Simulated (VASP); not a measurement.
# Which native defect does SiNi3 form most easily?, part 2 of 2

Aim: formation energies of the vacancies and antisites of SiNi3, in the two limits of its composition. The start is a cell from a database of measured crystal structures.

VASP 6.6.1, plane waves and PAW; the level of theory is named at each step.

So far, formation energy of the neutral defect (eV): step 7 (energies of this defect, 31 atoms, defect vacancy, element …) 1.51.

The database entry behind the starting cell differs from later determinations by our own check (an axis about 0.9 % long against later determinations), so it need not match the best structure at ambient conditions.

## Step 8: The defect cell, 31 atoms, defect Si vacancy

This step: PBE, spin-polarised from a ferromagnetic start; plane waves and PAW (Ni, Si) (VASP 6.6.1).

System of this step: Si7Ni24. The cell holds 31 atoms: 24 Ni and 7 Si. Its edges and angles: a = 7.006 Å, b = 7.006 Å, c = 7.006 Å, α = 90.0°, β = 90.0°, γ = 90.0°. It derives from SiNi3. Nearest the centre at fractional (0.000, 0.000, 0.000): Ni7 at 2.48 Å, Ni14 at 2.48 Å, Ni20 at 2.48 Å, Ni5 at 2.48 Å, Ni10 at 2.48 Å, Ni13 at 2.48 Å, Ni18 at 2.48 Å, Ni3 at 2.48 Å.

File INCAR:

```
SYSTEM = Si7Ni24
PREC = Normal
ENCUT = 300
EDIFF = 1E-05
NELM = 120
ISMEAR = 1
SIGMA = 0.2
LREAL = Auto
ALGO = Fast
GGA = PE
NBANDS = 160
ISPIN = 2
MAGMOM = 1 1 1 1 1 1 1 1 1 1 1 1 1 1 1 1 1 1 1 1 1 1 1 1 0 0 0 0 0 0 0
LASPH = .TRUE.
LMAXMIX = 4
LORBIT = 11
LWAVE = .FALSE.
LCHARG = .TRUE.
KPAR = 4
NCORE = 2
IBRION = 2
NSW = 50
ISIF = 2
EDIFFG = -0.03
POTIM = 0.4
MAXMIX = 40
ISYM = 2
```

File POSCAR:

```
Si7Ni24
1.0
    7.0061870298      0.0000000000      0.0000000000
    0.0000000000      7.0061870298      0.0000000000
    0.0000000000      0.0000000000      7.0061870298
Ni Si
24 7
Direct
    0.2500000000      0.2500000000      0.0000000000
    0.2500000000      0.2500000000      0.5000000000
    0.2500000000      0.7500000000      0.0000000000
    0.2500000000      0.7500000000      0.5000000000
    0.7500000000      0.2500000000      0.0000000000
    0.7500000000      0.2500000000      0.5000000000
    0.7500000000      0.7500000000      0.0000000000
    0.7500000000      0.7500000000      0.5000000000
    0.2500000000      0.0000000000      0.2500000000
    0.2500000000      0.0000000000      0.7500000000
    0.2500000000      0.5000000000      0.2500000000
    0.2500000000      0.5000000000      0.7500000000
    0.7500000000      0.0000000000      0.2500000000
    0.7500000000      0.0000000000      0.7500000000
    0.7500000000      0.5000000000      0.2500000000
    0.7500000000      0.5000000000      0.7500000000
    0.0000000000      0.2500000000      0.2500000000
    0.0000000000      0.2500000000      0.7500000000
    0.0000000000      0.7500000000      0.2500000000
    0.0000000000      0.7500000000      0.7500000000
    0.5000000000      0.2500000000      0.2500000000
    0.5000000000      0.2500000000      0.7500000000
    0.5000000000      0.7500000000      0.2500000000
    0.5000000000      0.7500000000      0.7500000000
    0.0000000000      0.0000000000      0.5000000000
    0.0000000000      0.5000000000      0.0000000000
    0.0000000000      0.5000000000      0.5000000000
    0.5000000000      0.0000000000      0.0000000000
    0.5000000000      0.0000000000      0.5000000000
    0.5000000000      0.5000000000      0.0000000000
    0.5000000000      0.5000000000      0.5000000000
```

File KPOINTS:

```
Automatic mesh
0
Monkhorst-Pack
3 3 3
0 0 0
```

PAW data sets: Ni and Si (PBE family, release 64).

Started as:

```
> mpirun -np 8 vasp_std
```

Wall time 40 s (8 MPI ranks of Intel Xeon Platinum 8375C at 2.90GHz (Ice Lake), shared host); peak memory 1.8 GiB; 5.2 min of CPU time.

The magnetic state follows from one typed start and may not be the lowest.

No atom moved by 0.005 Å in the relaxation.

This step gave:

- electronic cycles: 19
- electrons: 268
- free energy (TOTEN): -180.6620 eV
- energy at zero smearing: -180.6515 eV
- Fermi energy: 10.01 eV
- moment of the cell, from the last line of the log: 3.502 μB

Spin moment in the PAW sphere by element, in μB:

```
element  atoms    mean  spread (r.m.s.)   least  largest
     Ni     24   0.157            0.027   0.129    0.184
     Si      7  -0.008            0.001  -0.009   -0.007
```

The atoms nearest the centre:

```
atom  distance (Å)  spin moment in the PAW sphere (μB)
 Ni1          2.48                               0.184
 Ni3          2.48                               0.184
 Ni7          2.48                               0.184
 Ni5          2.48                               0.184
Ni13          2.48                               0.184
Ni14          2.48                               0.184
Ni10          2.48                               0.184
 Ni9          2.48                               0.184
Ni20          2.48                               0.184
Ni19          2.48                               0.184
Ni18          2.48                               0.184
Ni17          2.48                               0.184
Si28          3.50                              -0.009
Si25          3.50                              -0.009
```

Spin density in the ac plane at fractional y = 0.000, through the centre, with atoms of Ni and Si within 0.45 Å of it.

Ten even steps from '0' (0.00 e/Å³) to '9' (0.33 e/Å³), each cell a mean:
```
00000000000000000000
00000000000000000000
00000000000000000000
00002300000000241000
00017930000001694000
00004620000000462000
00000100000000010000
00000000000000000000
00000000000000000000
00000000000000000000
00000000000000000000
00000000000000000000
00000000000000000000
00002310000000230000
00016930000001693000
00004620000000472000
00000100000000010000
00000000000000000000
00000000000000000000
00000000000000000000
```
Columns run along a (7.0 Å), rows up along c (7.0 Å). Atoms in or near the plane, at fractional coordinates: Ni at (0.25, 0.25), Ni at (0.25, 0.75), Ni at (0.75, 0.25), Ni at (0.75, 0.75), Si at (0.00, 0.50), Si at (0.50, 0.00), Si at (0.50, 0.50).

Valence density in the ac plane at fractional y = 0.000, through the centre, with atoms of Ni and Si within 0.45 Å of it. It is the smooth field of the valence electrons, not physical close to the nuclei.

Values in e/Å³, 11 rows by 16 columns, each cell a mean:
```
 0  0  0  0  0  0  0  0  0  0  0  0  0  0  0  0
 0  0  0  2  2  1  0  0  0  0  0  2  2  1  0  0
 0  0  1  7 10  3  0  0  0  0  1  7 10  3  0  0
 0  0  1  3  4  1  0  0  0  0  1  3  4  1  0  0
 0  0  0  0  0  0  0  0  0  0  0  0  0  0  0  0
 0  0  0  0  0  0  0  0  0  0  0  0  0  0  0  0
 0  0  0  0  0  0  0  0  0  0  0  0  0  0  0  0
 0  0  1  5  7  2  0  0  0  0  1  5  7  2  0  0
 0  0  1  6  9  3  0  0  0  0  1  6  9  3  0  0
 0  0  0  1  1  0  0  0  0  0  0  1  1  0  0  0
 0  0  0  0  0  0  0  0  0  0  0  0  0  0  0  0
```
Columns run along a (7.0 Å), rows up along c (7.0 Å). Atoms in or near the plane, at fractional coordinates: Ni at (0.25, 0.25), Ni at (0.25, 0.75), Ni at (0.75, 0.25), Ni at (0.75, 0.75), Si at (0.00, 0.50), Si at (0.50, 0.00), Si at (0.50, 0.50).

The start already met the threshold, so nothing moved, which says little where the restoring forces are soft.

The 12 first neighbours (Ni) lie 2.48 Å from the site in the perfect crystal and 2.48 Å on average after the relaxation (+0.0 %).

## Step 9: This defect's formation energies, 31 atoms, defect vacancy, element Si

This step: point defect, PBE; plane waves and PAW (VASP 6.6.1).

No new run; the numbers come from the runs before.

This step gave:

- formation energy of the neutral defect: 3.546 eV

Formation energy:

```
formation energy (eV)  largest move (Å)
                3.546                 0
```

E_f is E(defect cell) less E(perfect cell), corrected for the atoms exchanged with their references.

References, in eV an atom: Ni -5.483 (crystal Fm-3m) and Si -5.422 (crystal Fd-3m). They were run at the supercell's cutoff and functional, without U, and count each element from its own phase.

## Step 10: Relaxing the defect, 32 atoms, defect Ni on the Si site

This step: PBE, spin-polarised from a ferromagnetic start; plane waves and PAW (Ni, Si) (VASP 6.6.1).

System of this step: Si7Ni25. The cell holds 32 atoms: 25 Ni and 7 Si. Cell: a = 7.006 Å, b = 7.006 Å, c = 7.006 Å, α = 90.0°, β = 90.0°, γ = 90.0°. It derives from SiNi3. Nearest the centre at fractional (0.000, 0.000, 0.000): Ni25 at 0.00 Å, Ni7 at 2.48 Å, Ni20 at 2.48 Å, Ni14 at 2.48 Å, Ni10 at 2.48 Å, Ni13 at 2.48 Å, Ni5 at 2.48 Å, Ni3 at 2.48 Å.

Changes to INCAR since step 8:

```diff
@@ -1,2 +1,2 @@
-SYSTEM = Si7Ni24
+SYSTEM = Si7Ni25
 PREC = Normal
@@ -10,5 +10,5 @@
 GGA = PE
-NBANDS = 160
+NBANDS = 168
 ISPIN = 2
-MAGMOM = 1 1 1 1 1 1 1 1 1 1 1 1 1 1 1 1 1 1 1 1 1 1 1 1 0 0 0 0 0 0 0
+MAGMOM = 1 1 1 1 1 1 1 1 1 1 1 1 1 1 1 1 1 1 1 1 1 1 1 1 1 0 0 0 0 0 0 0
 LASPH = .TRUE.
```

Changes to POSCAR since step 8:

```diff
@@ -1,2 +1,2 @@
-Si7Ni24
+Si7Ni25
 1.0
@@ -6,3 +6,3 @@
 Ni Si
-24 7
+25 7
 Direct
@@ -32,2 +32,3 @@
     0.5000000000      0.7500000000      0.7500000000
+    0.0000000000      0.0000000000      0.0000000000
     0.0000000000      0.0000000000      0.5000000000
```

KPOINTS is that of step 8.

Started as:

```
> mpirun -np 8 vasp_std
```

The job ended after 2.6 min (8 MPI ranks; peak memory 2 GiB).

Step by step:

```
step  energy less that of the first step (eV)  largest force (eV/Å)
   1                                   0.0000                0.1929
   2                                  -0.0136                0.0978
   3                                  -0.0185                0.0499
   4                                  -0.0187                0.0517
   5                                  -0.0198                0.0185
```

The atoms that moved most (Å):

```
atom      dx      dy      dz  length
 Ni7  -0.011  -0.011   0.000   0.016
Ni14  -0.011   0.000  -0.011   0.016
Ni20   0.000  -0.011  -0.011   0.016
 Ni5  -0.011   0.011   0.000   0.016
Ni10   0.011   0.000  -0.011   0.016
Ni13  -0.011   0.000   0.011   0.016
Ni18   0.000   0.011  -0.011   0.016
 Ni3   0.011  -0.011   0.000   0.016
```

Final coordinates:

```
Ni Si
1.0
     7.00619    0.00000    0.00000
     0.00000    7.00619    0.00000
     0.00000    0.00000    7.00619
Ni Si
25 7
Direct
  0.25159 0.25159 0.00000
  0.25047 0.25047 0.50000
  0.25159 0.74841 0.00000
  0.25047 0.74953 0.50000
  0.74841 0.25159 0.00000
  0.74953 0.25047 0.50000
  0.74841 0.74841 0.00000
  0.74953 0.74953 0.50000
  0.25159 0.00000 0.25159
  0.25159 0.00000 0.74841
  0.25047 0.50000 0.25047
  0.25047 0.50000 0.74953
  0.74841 0.00000 0.25159
  0.74841 0.00000 0.74841
  0.74953 0.50000 0.25047
  0.74953 0.50000 0.74953
  0.00000 0.25159 0.25159
  0.00000 0.25159 0.74841
  0.00000 0.74841 0.25159
  0.00000 0.74841 0.74841
  0.50000 0.25047 0.25047
  0.50000 0.25047 0.74953
  0.50000 0.74953 0.25047
  0.50000 0.74953 0.74953
  0.00000 0.00000 0.00000
  0.00000 0.00000 0.50000
  0.00000 0.50000 0.00000
  0.00000 0.50000 0.50000
  0.50000 0.00000 0.00000
  0.50000 0.00000 0.50000
  0.50000 0.50000 0.00000
  0.50000 0.50000 0.50000
```

The run ended after 5 ionic steps, 0.020 eV below its first step, once the forces on the free atoms met EDIFFG = -0.03.

The 12 first neighbours (Ni) lie 2.48 Å from the site in the perfect crystal and 2.49 Å on average after the relaxation (+0.6 %).

## Step 11: Energies of this defect, 32 atoms, defect substitution, element Si

This step: point defect, PBE; plane waves and PAW (VASP 6.6.1).

This step runs nothing: it gathers the runs above.

E_f is E(defect cell) less E(perfect cell), corrected for the atoms exchanged with their references.

References, in eV an atom: Ni -5.483 (crystal Fm-3m) and Si -5.422 (crystal Fd-3m). They were run at the supercell's cutoff and functional, without U, and count each element from its own phase.

## Step 12: Relaxing the defect, 32 atoms, defect Si on the Ni site

This step: PBE, spin-polarised from a ferromagnetic start; plane waves and PAW (Si, Ni) (VASP 6.6.1).

System of this step: Si9Ni23. The cell holds 32 atoms: 9 Si and 23 Ni. Cell: a = 7.006 Å, b = 7.006 Å, c = 7.006 Å, α = 90.0°, β = 90.0°, γ = 90.0°. It derives from SiNi3. Nearest the centre at fractional (0.250, 0.250, 0.000): Si1 at 0.00 Å, Ni30 at 2.48 Å, Ni20 at 2.48 Å, Ni18 at 2.48 Å, Ni26 at 2.48 Å, Si2 at 2.48 Å, Si4 at 2.48 Å, Si6 at 2.48 Å.

Changes to INCAR since step 10:

```diff
@@ -1,2 +1,2 @@
-SYSTEM = Si7Ni25
+SYSTEM = Si9Ni23
 PREC = Normal
@@ -10,5 +10,5 @@
 GGA = PE
-NBANDS = 168
+NBANDS = 160
 ISPIN = 2
-MAGMOM = 1 1 1 1 1 1 1 1 1 1 1 1 1 1 1 1 1 1 1 1 1 1 1 1 1 0 0 0 0 0 0 0
+MAGMOM = 0 0 0 0 0 0 0 0 0 1 1 1 1 1 1 1 1 1 1 1 1 1 1 1 1 1 1 1 1 1 1 1
 LASPH = .TRUE.
```

Changes to POSCAR since step 10:

```diff
@@ -1,2 +1,2 @@
-Si7Ni25
+Si9Ni23
 1.0
@@ -5,6 +5,14 @@
     0.0000000000      0.0000000000      7.0061870298
-Ni Si
-25 7
+Si Ni
+9 23
 Direct
     0.2500000000      0.2500000000      0.0000000000
+    0.0000000000      0.0000000000      0.0000000000
+    0.0000000000      0.0000000000      0.5000000000
+    0.0000000000      0.5000000000      0.0000000000
+    0.0000000000      0.5000000000      0.5000000000
+    0.5000000000      0.0000000000      0.0000000000
+    0.5000000000      0.0000000000      0.5000000000
+    0.5000000000      0.5000000000      0.0000000000
+    0.5000000000      0.5000000000      0.5000000000
     0.2500000000      0.2500000000      0.5000000000
@@ -32,9 +40 @@
     0.5000000000      0.7500000000      0.7500000000
-    0.0000000000      0.0000000000      0.0000000000
-    0.0000000000      0.0000000000      0.5000000000
-    0.0000000000      0.5000000000      0.0000000000
-    0.0000000000      0.5000000000      0.5000000000
-    0.5000000000      0.0000000000      0.0000000000
-    0.5000000000      0.0000000000      0.5000000000
-    0.5000000000      0.5000000000      0.0000000000
-    0.5000000000      0.5000000000      0.5000000000
```

KPOINTS is that of step 10.

PAW data sets: Si and Ni (PBE family, release 64).

Started as:

```
> mpirun -np 8 vasp_std
```

Wall time 4.4 min (8 MPI ranks); peak memory 2.2 GiB; 35 min of CPU time.

Step by step:

```
step  energy less that of the first step (eV)  largest force (eV/Å)
   1                                   0.0000                1.2899
   2                                  -0.2899                0.7584
   3                                  -0.4595                0.2108
   4                                  -0.4600                0.2059
   5                                  -0.4905                0.1603
   6                                  -0.5026                0.1036
   7                                  -0.5027                0.1093
   8                                  -0.5082                0.0403
   9                                  -0.5082                0.0339
  10                                  -0.5086                0.0075
```

The atoms that moved most (Å):

```
atom      dx      dy      dz  length
 Si2  -0.090  -0.090   0.000   0.128
 Si4  -0.090   0.090   0.000   0.128
 Si8   0.090   0.090   0.000   0.128
 Si6   0.090  -0.090   0.000   0.128
Ni25   0.018   0.000  -0.077   0.079
Ni17   0.000   0.018  -0.077   0.079
Ni19   0.000  -0.018  -0.077   0.079
Ni29  -0.018   0.000  -0.077   0.079
```

The relaxed structure:

```xyz
32
Lattice="7.0062 0.0000 0.0000 0.0000 7.0062 0.0000 0.0000 0.0000 7.0062" Properties=species:S:1:pos:R:3 pbc="T T T"
Si    1.7515    1.7515    0.0000
Si   -0.0904   -0.0904    0.0000
Si    0.0139    0.0139    3.5031
Si   -0.0904    3.5935    0.0000
Si    0.0139    3.4892    3.5031
Si    3.5935   -0.0904    0.0000
Si    3.4892    0.0139    3.5031
Si    3.5935    3.5935    0.0000
Si    3.4892    3.4892    3.5031
Ni    1.7515    1.7515    3.5031
Ni    1.7515    5.2546    0.0000
Ni    1.7515    5.2546    3.5031
Ni    5.2546    1.7515    0.0000
Ni    5.2546    1.7515    3.5031
Ni    5.2546    5.2546    0.0000
Ni    5.2546    5.2546    3.5031
Ni    1.7515    0.0185    1.6746
Ni    1.7515    0.0185    5.3316
Ni    1.7515    3.4846    1.6746
Ni    1.7515    3.4846    5.3316
Ni    5.2546    0.0082    1.7758
Ni    5.2546    0.0082    5.2303
Ni    5.2546    3.4949    1.7758
Ni    5.2546    3.4949    5.2303
Ni    0.0185    1.7515    1.6746
Ni    0.0185    1.7515    5.3316
Ni    0.0082    5.2546    1.7758
Ni    0.0082    5.2546    5.2303
Ni    3.4846    1.7515    1.6746
Ni    3.4846    1.7515    5.3316
Ni    3.4949    5.2546    1.7758
Ni    3.4949    5.2546    5.2303
```

The run ended after 10 ionic steps, 0.509 eV below its first step, once the forces on the free atoms met EDIFFG = -0.03.

The 12 first neighbours (Ni and Si) lie 2.48 Å from the site in the perfect crystal and 2.47 Å on average after the relaxation (-0.1 %, spread from 2.41 to 2.60 Å).

## Step 13: This defect's formation energies, 32 atoms, defect substitution, element Ni

This step: point defect, PBE; plane waves and PAW (VASP 6.6.1).

No new run; the numbers come from the runs before.

Formation energy:

```
formation energy (eV)  largest move (Å)
               0.1827            0.1278
```

The formation energy is the energy of the relaxed defect cell less that of the perfect cell, with each removed atom booked to its reference and each added atom taken from it.

References, in eV an atom: Ni -5.483 (crystal Fm-3m) and Si -5.422 (crystal Fd-3m). They were run at the supercell's cutoff and functional, without U, and count each element from its own phase.

## Step 14: All defects in both limits

This step: native point defects, PBE; plane waves and PAW (VASP 6.6.1).

Derived from the runs above.

Neutral cells; the limits come from the host's formation enthalpy alone. Formation energies:

```
           defect  charge  formation energy, Ni-rich (eV)  formation energy, Si-rich (eV)  moment (μB)
       Ni vacancy       0                           1.508                           0.898     0.001043
       Si vacancy       0                           1.716                           3.546        3.497
Ni on the Si site       0                           0.572                           3.012    -0.006936
Si on the Ni site       0                           2.013                          -0.427     -9.48e-4
```

## Step 15: Summary of results

```json
{"host formation enthalpy": "-0.457 eV/atom"}
```

In the Ni-rich limit the cheapest defect is the Ni on the Si site, at 0.57 eV. In the Si-rich limit the cheapest defect is the Si on the Ni site, at -0.43 eV. A negative value means that the stoichiometric crystal is not stable at this limit, which then lies outside its range. The supercell of 32 atoms is small. Potential shifts are not applied, only the charges listed were run, and a negative energy can also mean that the host's structure gives way. Each defect was run on one site, no other kinds were tried, and all belong to one structure, the phase of space group Pm-3m. The limits are set by the pure elements; where other compounds of the two lie between, the true range is narrower and the order of defects can differ.

[Lines on the potential files, build, host, timing and source positions are cut from VASP's logs without a mark.]

[Logs are printed without paths, hosts, clocks, repeated set-up lines and the standing remarks that a program may print on its own settings, such as how far it seeks lower states.]

[Hosts, paths, dates, database ids (printed as entryN), source tags and the programs' standing remarks are cut or masked in the printed files.]

[Runs that stopped without an error message from VASP are left out.]

[In band tables of VASP the shares of atoms and orbitals are scaled to a sum of 1 inside the atoms' spheres.]
